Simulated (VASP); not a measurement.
# LaP12Ru4 (Im-3) in VASP: single point with PBEsol

Aim: the single point of LaP12Ru4 with PBEsol.

All numbers are computed with VASP 6.6.1; they aren't measurements. Logs are shortened: lines on timing, memory, paths and dates and some standing lists are left out, and cuts for length are marked.

## (1) The cell of the first run

The structure is cubic, space group Im-3 (No. 204). The conventional cell has a = 8.029 Å, b = 8.029 Å, c = 8.029 Å, α = 90.00°, β = 90.00°, γ = 90.00°. Within 4.1 Å of La (site symmetry m-3) lie 12 P at 3.10 Å and 8 Ru at 3.48 Å. Within 3.1 Å of P (site symmetry m) lie 6 P at 2.29 to 3.07 Å and 2 Ru at 2.34 Å and 1 La at 3.10 Å. Within 3.1 Å of Ru (site symmetry -3) lie 6 P at 2.34 Å.

## (2) Single point, PBEsol

Input file INCAR:

```
PREC = Accurate
ENCUT = 520
EDIFF = 1E-6
ISMEAR = 0
SIGMA = 0.1
LREAL = Auto
LASPH = True
NELM = 60
ALGO = Normal
ISIF = 2
LWAVE = False
LCHARG = False
GGA = PS
NBANDS = 78
```

Input file KPOINTS:

```
Automatic mesh
0
Gamma
  6 6 6
```

Input file POSCAR:

```
LaP12Ru4
1.0
   -4.0146087109      4.0146087109      4.0146087109
    4.0146087109     -4.0146087109      4.0146087109
    4.0146087109      4.0146087109     -4.0146087109
La P Ru
1 12 4
Direct
    0.0000000000      0.0000000000      0.0000000000
    0.8548785104      0.6423838540      0.4972623644
    0.8548785104      0.3576161460      0.2124946564
    0.1451214896      0.6423838540      0.7875053436
    0.3576161460      0.5027376356      0.1451214896
    0.5027376356      0.1451214896      0.3576161460
    0.1451214896      0.3576161460      0.5027376356
    0.6423838540      0.7875053436      0.1451214896
    0.2124946564      0.8548785104      0.3576161460
    0.6423838540      0.4972623644      0.8548785104
    0.7875053436      0.1451214896      0.6423838540
    0.3576161460      0.2124946564      0.8548785104
    0.4972623644      0.8548785104      0.6423838540
    0.0000000000      0.0000000000      0.5000000000
    0.0000000000      0.5000000000      0.0000000000
    0.5000000000      0.0000000000      0.0000000000
    0.5000000000      0.5000000000      0.5000000000
```

Potentials or basis: VASP PAW PBE potentials, release 64 (La, P, Ru_pv).

Launch:

```
$ cat potpaw_PBE.64/La/POTCAR potpaw_PBE.64/P/POTCAR potpaw_PBE.64/Ru_pv/POTCAR > POTCAR
$ mpirun -np 1 vasp_std > vasp.out
```

OUTCAR:

```text
PREC = Accurate
   ENCUT = 520
   EDIFF = 1E-6
   ISMEAR = 0
   LREAL = Auto
   LASPH = True
   NELM = 60
   ISIF = 2
   GGA = PS

 ion  position               nearest neighbor table
   1  0.000  0.000  0.000-   8 3.10   9 3.10  11 3.10  12 3.10   4 3.10   6 3.10   5 3.10   7 3.10
                             3 3.10   2 3.10  10 3.10  13 3.10  17 3.48  14 3.48  14 3.48  15 3.48
   2  0.855  0.642  0.497-   3 2.29   4 2.33  14 2.34  17 2.34   1 3.10
   3  0.855  0.358  0.212-   2 2.29   7 2.33  15 2.34  16 2.34   1 3.10
   4  0.145  0.642  0.788-   7 2.29   2 2.33  15 2.34  16 2.34   1 3.10
   5  0.358  0.503  0.145-   8 2.29  12 2.33  15 2.34  17 2.34   1 3.10
   6  0.503  0.145  0.358-  11 2.29   9 2.33  16 2.34  17 2.34   1 3.10
   7  0.145  0.358  0.503-   4 2.29   3 2.33  14 2.34  17 2.34   1 3.10
   8  0.642  0.788  0.145-   5 2.29  10 2.33  14 2.34  16 2.34   1 3.10
   9  0.212  0.855  0.358-  13 2.29   6 2.33  14 2.34  15 2.34   1 3.10
  10  0.642  0.497  0.855-  12 2.29   8 2.33  15 2.34  17 2.34   1 3.10
  11  0.788  0.145  0.642-   6 2.29  13 2.33  14 2.34  15 2.34   1 3.10
  12  0.358  0.212  0.855-  10 2.29   5 2.33  14 2.34  16 2.34   1 3.10
  13  0.497  0.855  0.642-   9 2.29  11 2.33  16 2.34  17 2.34   1 3.10
  14  0.000  0.000  0.500-   8 2.34  12 2.34   2 2.34   9 2.34  11 2.34   7 2.34   1 3.48   1 3.48

  15  0.000  0.500  0.000-   3 2.34   4 2.34   5 2.34   9 2.34  10 2.34  11 2.34   1 3.48   1 3.48

  16  0.500  0.000  0.000-   6 2.34   8 2.34  12 2.34  13 2.34   3 2.34   4 2.34   1 3.48   1 3.48

  17  0.500  0.500  0.500-   2 2.34   5 2.34   6 2.34   7 2.34  10 2.34  13 2.34   1 3.48   1 3.48

  LATTYP: Found a body centered cubic cell.
 ALAT       =     8.0292174218

  Lattice vectors:

 A1 = (  -4.0146087109,   4.0146087109,   4.0146087109)
 A2 = (   4.0146087109,  -4.0146087109,   4.0146087109)
 A3 = (   4.0146087109,   4.0146087109,  -4.0146087109)

Analysis of symmetry for initial positions (statically):
=====================================================================
 Subroutine PRICEL returns:
 Original cell was already a primitive cell.

 Routine SETGRP: Setting up the symmetry group for a
 body centered cubic supercell.

 Subroutine GETGRP returns: Found 24 space group operations
 (whereof 24 operations were pure point group operations)
 out of a pool of 48 trial point group operations.

The static configuration has the point symmetry T_h .

Analysis of symmetry for dynamics (positions and initial velocities):
=====================================================================
 Subroutine PRICEL returns:
 Original cell was already a primitive cell.

 Routine SETGRP: Setting up the symmetry group for a
 body centered cubic supercell.

 Subroutine GETGRP returns: Found 24 space group operations
 (whereof 24 operations were pure point group operations)
 out of a pool of 48 trial point group operations.

The dynamic configuration has the point symmetry T_h .

 Subroutine INISYM returns: Found 24 space group operations
 (whereof 24 operations are pure point group operations),
 and found     1 'primitive' translations

----------------------------------------------------------------------------------------

                                     Primitive cell

  volume of cell :     258.8151

  direct lattice vectors                    reciprocal lattice vectors
    -4.014608711  4.014608711  4.014608711     0.000000000  0.124545139  0.124545139
     4.014608711 -4.014608711  4.014608711     0.124545139  0.000000000  0.124545139
     4.014608711  4.014608711 -4.014608711     0.124545139  0.124545139  0.000000000

  length of vectors
     6.953506260  6.953506260  6.953506260     0.176133425  0.176133425  0.176133425

  position of ions in fractional coordinates (direct lattice)
     0.000000000  0.000000000  0.000000000
     0.854878510  0.642383854  0.497262364
     0.854878510  0.357616146  0.212494656
     0.145121490  0.642383854  0.787505344
     0.357616146  0.502737636  0.145121490
     0.502737636  0.145121490  0.357616146
[... 9 lines left out ...]
     0.500000000  0.000000000  0.000000000
     0.500000000  0.500000000  0.500000000

  ion indices of the primitive-cell ions
   primitive index   ion index
                 1           1
                 2           2
                 3           3
                 4           4
                 5           5
                 6           6
[... 9 lines left out ...]
                16          16
                17          17

----------------------------------------------------------------------------------------

 KPOINTS: Automatic mesh

Automatic generation of k-mesh.
 Grid dimensions read from file:
 generate k-points for:    6    6    6

 Generating k-lattice:

  Cartesian coordinates                     Fractional coordinates (reciprocal lattice)
     0.000000000  0.020757523  0.020757523     0.166666667  0.000000000  0.000000000
     0.020757523  0.000000000  0.020757523     0.000000000  0.166666667  0.000000000
     0.020757523  0.020757523  0.000000000     0.000000000  0.000000000  0.166666667

  Length of vectors
     0.029355571  0.029355571  0.029355571

  Shift w.r.t. Gamma in fractional coordinates (k-lattice)
     0.000000000  0.000000000  0.000000000

 Subroutine IBZKPT returns following result:
 ===========================================

 Found     18 irreducible k-points:

 Following reciprocal coordinates:
            Coordinates               Weight
  0.000000  0.000000  0.000000      1.000000
  0.166667  0.000000  0.000000     12.000000
  0.333333  0.000000  0.000000     12.000000
  0.500000  0.000000  0.000000      6.000000
  0.166667  0.166667  0.000000     24.000000
  0.333333  0.166667  0.000000     24.000000
[... 10 lines left out ...]
  0.500000  0.500000  0.333333     12.000000
  0.500000  0.500000  0.500000      1.000000
   k-points           NKPTS =     18   k-points in BZ     NKDIM =     18   number of bands    NBANDS=     78
   number of dos      NEDOS =    301   number of ions     NIONS =     17
   total plane-waves  NPLWV = 157464
   dimension x,y,z NGX =    54 NGY =   54 NGZ =   54
   dimension x,y,z NGXF=   108 NGYF=  108 NGZF=  108
   ions per type =               1  12   4
   NGX,Y,Z   is equivalent  to a cutoff of  12.91, 12.91, 12.91 a.u.
   NGXF,Y,Z  is equivalent  to a cutoff of  25.82, 25.82, 25.82 a.u.
 SYSTEM =  unknown system
   PREC   = accura    normal or accurate (medium, high low for compatibility)
   ISTART =      0    job   : 0-new  1-cont  2-samecut
   ICHARG =      2    charge: 1-file 2-atom 10-const
   ISPIN  =      1    spin polarized calculation?
   LNONCOLLINEAR =      F non collinear calculations
   LSORBIT =      F    spin-orbit coupling
   LASPH  =      T    aspherical Exc in radial PAW
   ENCUT  =  520.0 eV  38.22 Ry    6.18 a.u.  12.93 12.93 12.93*2*pi/ulx,y,z
   NELM   =     60;   NELMIN=  2; NELMDL= -5     # of ELM steps
   EDIFF  = 0.1E-05   stopping-criterion for ELM
   LREAL  =      T    real-space projection
   EDIFFG = 0.1E-04   stopping-criterion for IOM
   NSW    =      0    number of steps for IOM
   IBRION =     -1    ionic relax: 0-MD 1-quasi-New 2-CG
   NFREE  =      0    steps in history (QN), initial steepest desc. (CG)
   ISIF   =      2    stress and relaxation
   ISYM   =      2    0-nonsym 1-usesym 2-fastsym
   POTIM  = 0.5000    time-step for ionic-motion
   TEBEG  =    0.0;   TEEND  =   0.0 temperature during run
   PSTRESS=    0.0 pullay stress
   NELECT =     127.0000    total number of electrons
   NUPDOWN=      -1.0000    fix difference up-down
   EMIN   =  10.00;   EMAX   =-10.00  energy-range for DOS
   EFERMI =   0.00;   METHOD = LEGACY
   ISMEAR =     0;   SIGMA  =   0.10  broadening in eV -4-tet -1-fermi 0-gaus
   EFERMI_NEDOS =   21; number of points for ismear=-14 and -15
   IALGO  =     38    algorithm
   IMIX   =      4    mixing-type and parameters
     AMIX     =   0.40;   BMIX     =  1.00
     AMIX_MAG =   1.60;   BMIX_MAG =  1.00
  volume/ion in A,a.u.               =      15.22       102.74
  Fermi-wavevector in a.u.,A,eV,Ry     =   1.291257  2.440123 22.685618  1.667346
  Thomas-Fermi vector in A             =   2.423039
   LORBIT       =      0    0 simple, 1 ext, 2 COOP (PROOUT), +10 PAW based schemes
   GGA     = PS    functional components
   LHFCALC =     F    Hartree Fock is set to
   AEXX    =    0.0000 exact exchange contribution
   IVDW    =     0    specifies the selected vdW correction
   LEPSILON=     F    determine dielectric tensor
   LRPA    =     F    only Hartree local field effects (RPA)
 non-spin polarized calculation
 Gauss-broadening in eV      SIGMA  =   0.10
  energy-cutoff  :      520.00
  volume of cell :      258.82
 maximum number of plane-waves:      6996
 NGX is ok and might be reduce to    54
   NGX = 25   NGY = 25   NGZ = 25

 number of electron     126.9999999 magnetization

 Free energy of the ion-electron system (eV)
  ---------------------------------------------------
  ext. energy  EPLUGINS =         0.00000000
  ---------------------------------------------------
  free energy    TOTEN  =      -128.37802609 eV

  energy without entropy =     -128.35304743  energy(sigma->0) =     -128.36553676

 E-fermi :   9.5334     XC(G=0): -11.8407

 val. band max:        9.4868061679   @ k =  -0.3333   0.3333   0.1667
 cond. band min:       9.5461418332   @ k =   0.3333   0.1667   0.1667
 fundamental gap:      0.0593356652
 Fermi energy:         9.5333703337

 k-point     1 :       0.0000    0.0000    0.0000
  band No.  band energies     occupation
      1     -32.5562      2.00000
      2     -32.5562      2.00000
      3     -32.5562      2.00000
      4     -32.5507      2.00000
      5     -32.5507      2.00000
      6     -32.5507      2.00000
[... 67 lines left out ...]
     74      12.4429      0.00000
     75      12.4429      0.00000

 k-point     2 :       0.1667    0.0000    0.0000
  band No.  band energies     occupation
      1     -32.5559      2.00000
      2     -32.5559      2.00000
      3     -32.5555      2.00000
      4     -32.5510      2.00000
      5     -32.5510      2.00000
      6     -32.5504      2.00000
[... 1240 lines left out ...]
 k-point    18 :       0.5000    0.5000    0.5000
  band No.  band energies     occupation
      1     -32.5572      2.00000
      2     -32.5572      2.00000
      3     -32.5526      2.00000
      4     -32.5526      2.00000
      5     -32.5526      2.00000
      6     -32.5469      2.00000
[... 67 lines left out ...]
     74      12.3433      0.00000
     75      12.3433      0.00000
 [bands above 75 left out]

------------------------ aborting loop because EDIFF is reached ----------------------------------------

  FORCE on cell =-STRESS in cart. coord.  units (eV):
  Direction    XX          YY          ZZ          XY          YZ          ZX
  --------------------------------------------------------------------------------------
  -------------------------------------------------------------------------------------
  Total       -0.0406134     -0.0406134     -0.0406134      0.0000000      0.0000000      0.0000000
  in kB       -0.2514145     -0.2514145     -0.2514145      0.0000000      0.0000000      0.0000000
  external PRESSURE =      -0.2514145 kB  Pullay stress =       0.0000000 kB

 VOLUME and BASIS-vectors are now :
 -----------------------------------------------------------------------------
  energy-cutoff  :      520.00
  volume of cell :      258.82
      direct lattice vectors                 reciprocal lattice vectors
    -4.014608711  4.014608711  4.014608711     0.000000000  0.124545139  0.124545139
     4.014608711 -4.014608711  4.014608711     0.124545139  0.000000000  0.124545139
     4.014608711  4.014608711 -4.014608711     0.124545139  0.124545139  0.000000000

 POSITION                                       TOTAL-FORCE (eV/Angst)
 -----------------------------------------------------------------------------------
      0.00000      0.00000      0.00000        -0.000000      0.000000      0.000000
      1.14323      2.84940      4.01461        -0.008769      0.011704     -0.000000
     -1.14323      2.84940      4.01461         0.008769      0.011704      0.000000
      5.15784      1.16521      0.00000        -0.008769     -0.011704      0.000000
      1.16521     -0.00000      2.87138        -0.011704      0.000000      0.008769
      0.00000      2.87138      1.16521         0.000000      0.008769     -0.011704
[... 9 lines left out ...]
     -2.00730      2.00730      2.00730         0.000000      0.000000      0.000000
      2.00730      2.00730      2.00730         0.000000      0.000000     -0.000000
 -----------------------------------------------------------------------------------
    total drift:                               -0.000000      0.000000     -0.000000

  FREE ENERGIE OF THE ION-ELECTRON SYSTEM (eV)
  ---------------------------------------------------
  free  energy   TOTEN  =      -128.3780260895 eV

  energy  without entropy=     -128.3530474322  energy(sigma->0) =     -128.36553676
```

Wall time 16 min (1 thread of Intel Xeon Platinum 8375C at 2.90GHz (Ice Lake), shared host); peak memory 0.52 GiB.

Results:

- Free energy: -128.3780 eV
- Pressure: 0.0 GPa
- Largest force: 0.015 eV/Å
- Band gap on the k mesh: zero (an odd number of electrons rules out a gap without spin polarisation)

Forces on the atoms (eV/Å):
```
La   0.000  0.000  0.000
P   -0.009  0.012  0.000
P    0.009  0.012  0.000
P   -0.009 -0.012  0.000
P   -0.012  0.000  0.009
P    0.000  0.009 -0.012
P    0.009 -0.012  0.000
P   -0.012  0.000 -0.009
P    0.000  0.009  0.012
P    0.012  0.000 -0.009
P    0.000 -0.009 -0.012
P    0.012  0.000  0.009
P    0.000 -0.009  0.012
Ru   0.000  0.000  0.000
Ru   0.000  0.000  0.000
Ru   0.000  0.000  0.000
Ru   0.000  0.000  0.000
```

Levels at points of the mesh, in eV from the Fermi level:
```tsv
k point	band 61	band 62	band 63	band 64	band 65	band 66
(0.00, 0.00, 0.00)	-0.13	0.04	0.04	1.22	1.22	1.31
(0.50, 0.00, 0.00)	-0.64	-0.62	-0.42	0.05	1.25	1.37
(0.50, 0.50, 0.50)	-1.05	-0.99	-0.99	-0.99	1.95	1.95
```

Caveat: the PAW data sets were made with another functional, which shifts forces and pressure a little; spin-orbit coupling is left out, which moves the levels of the heavy elements.
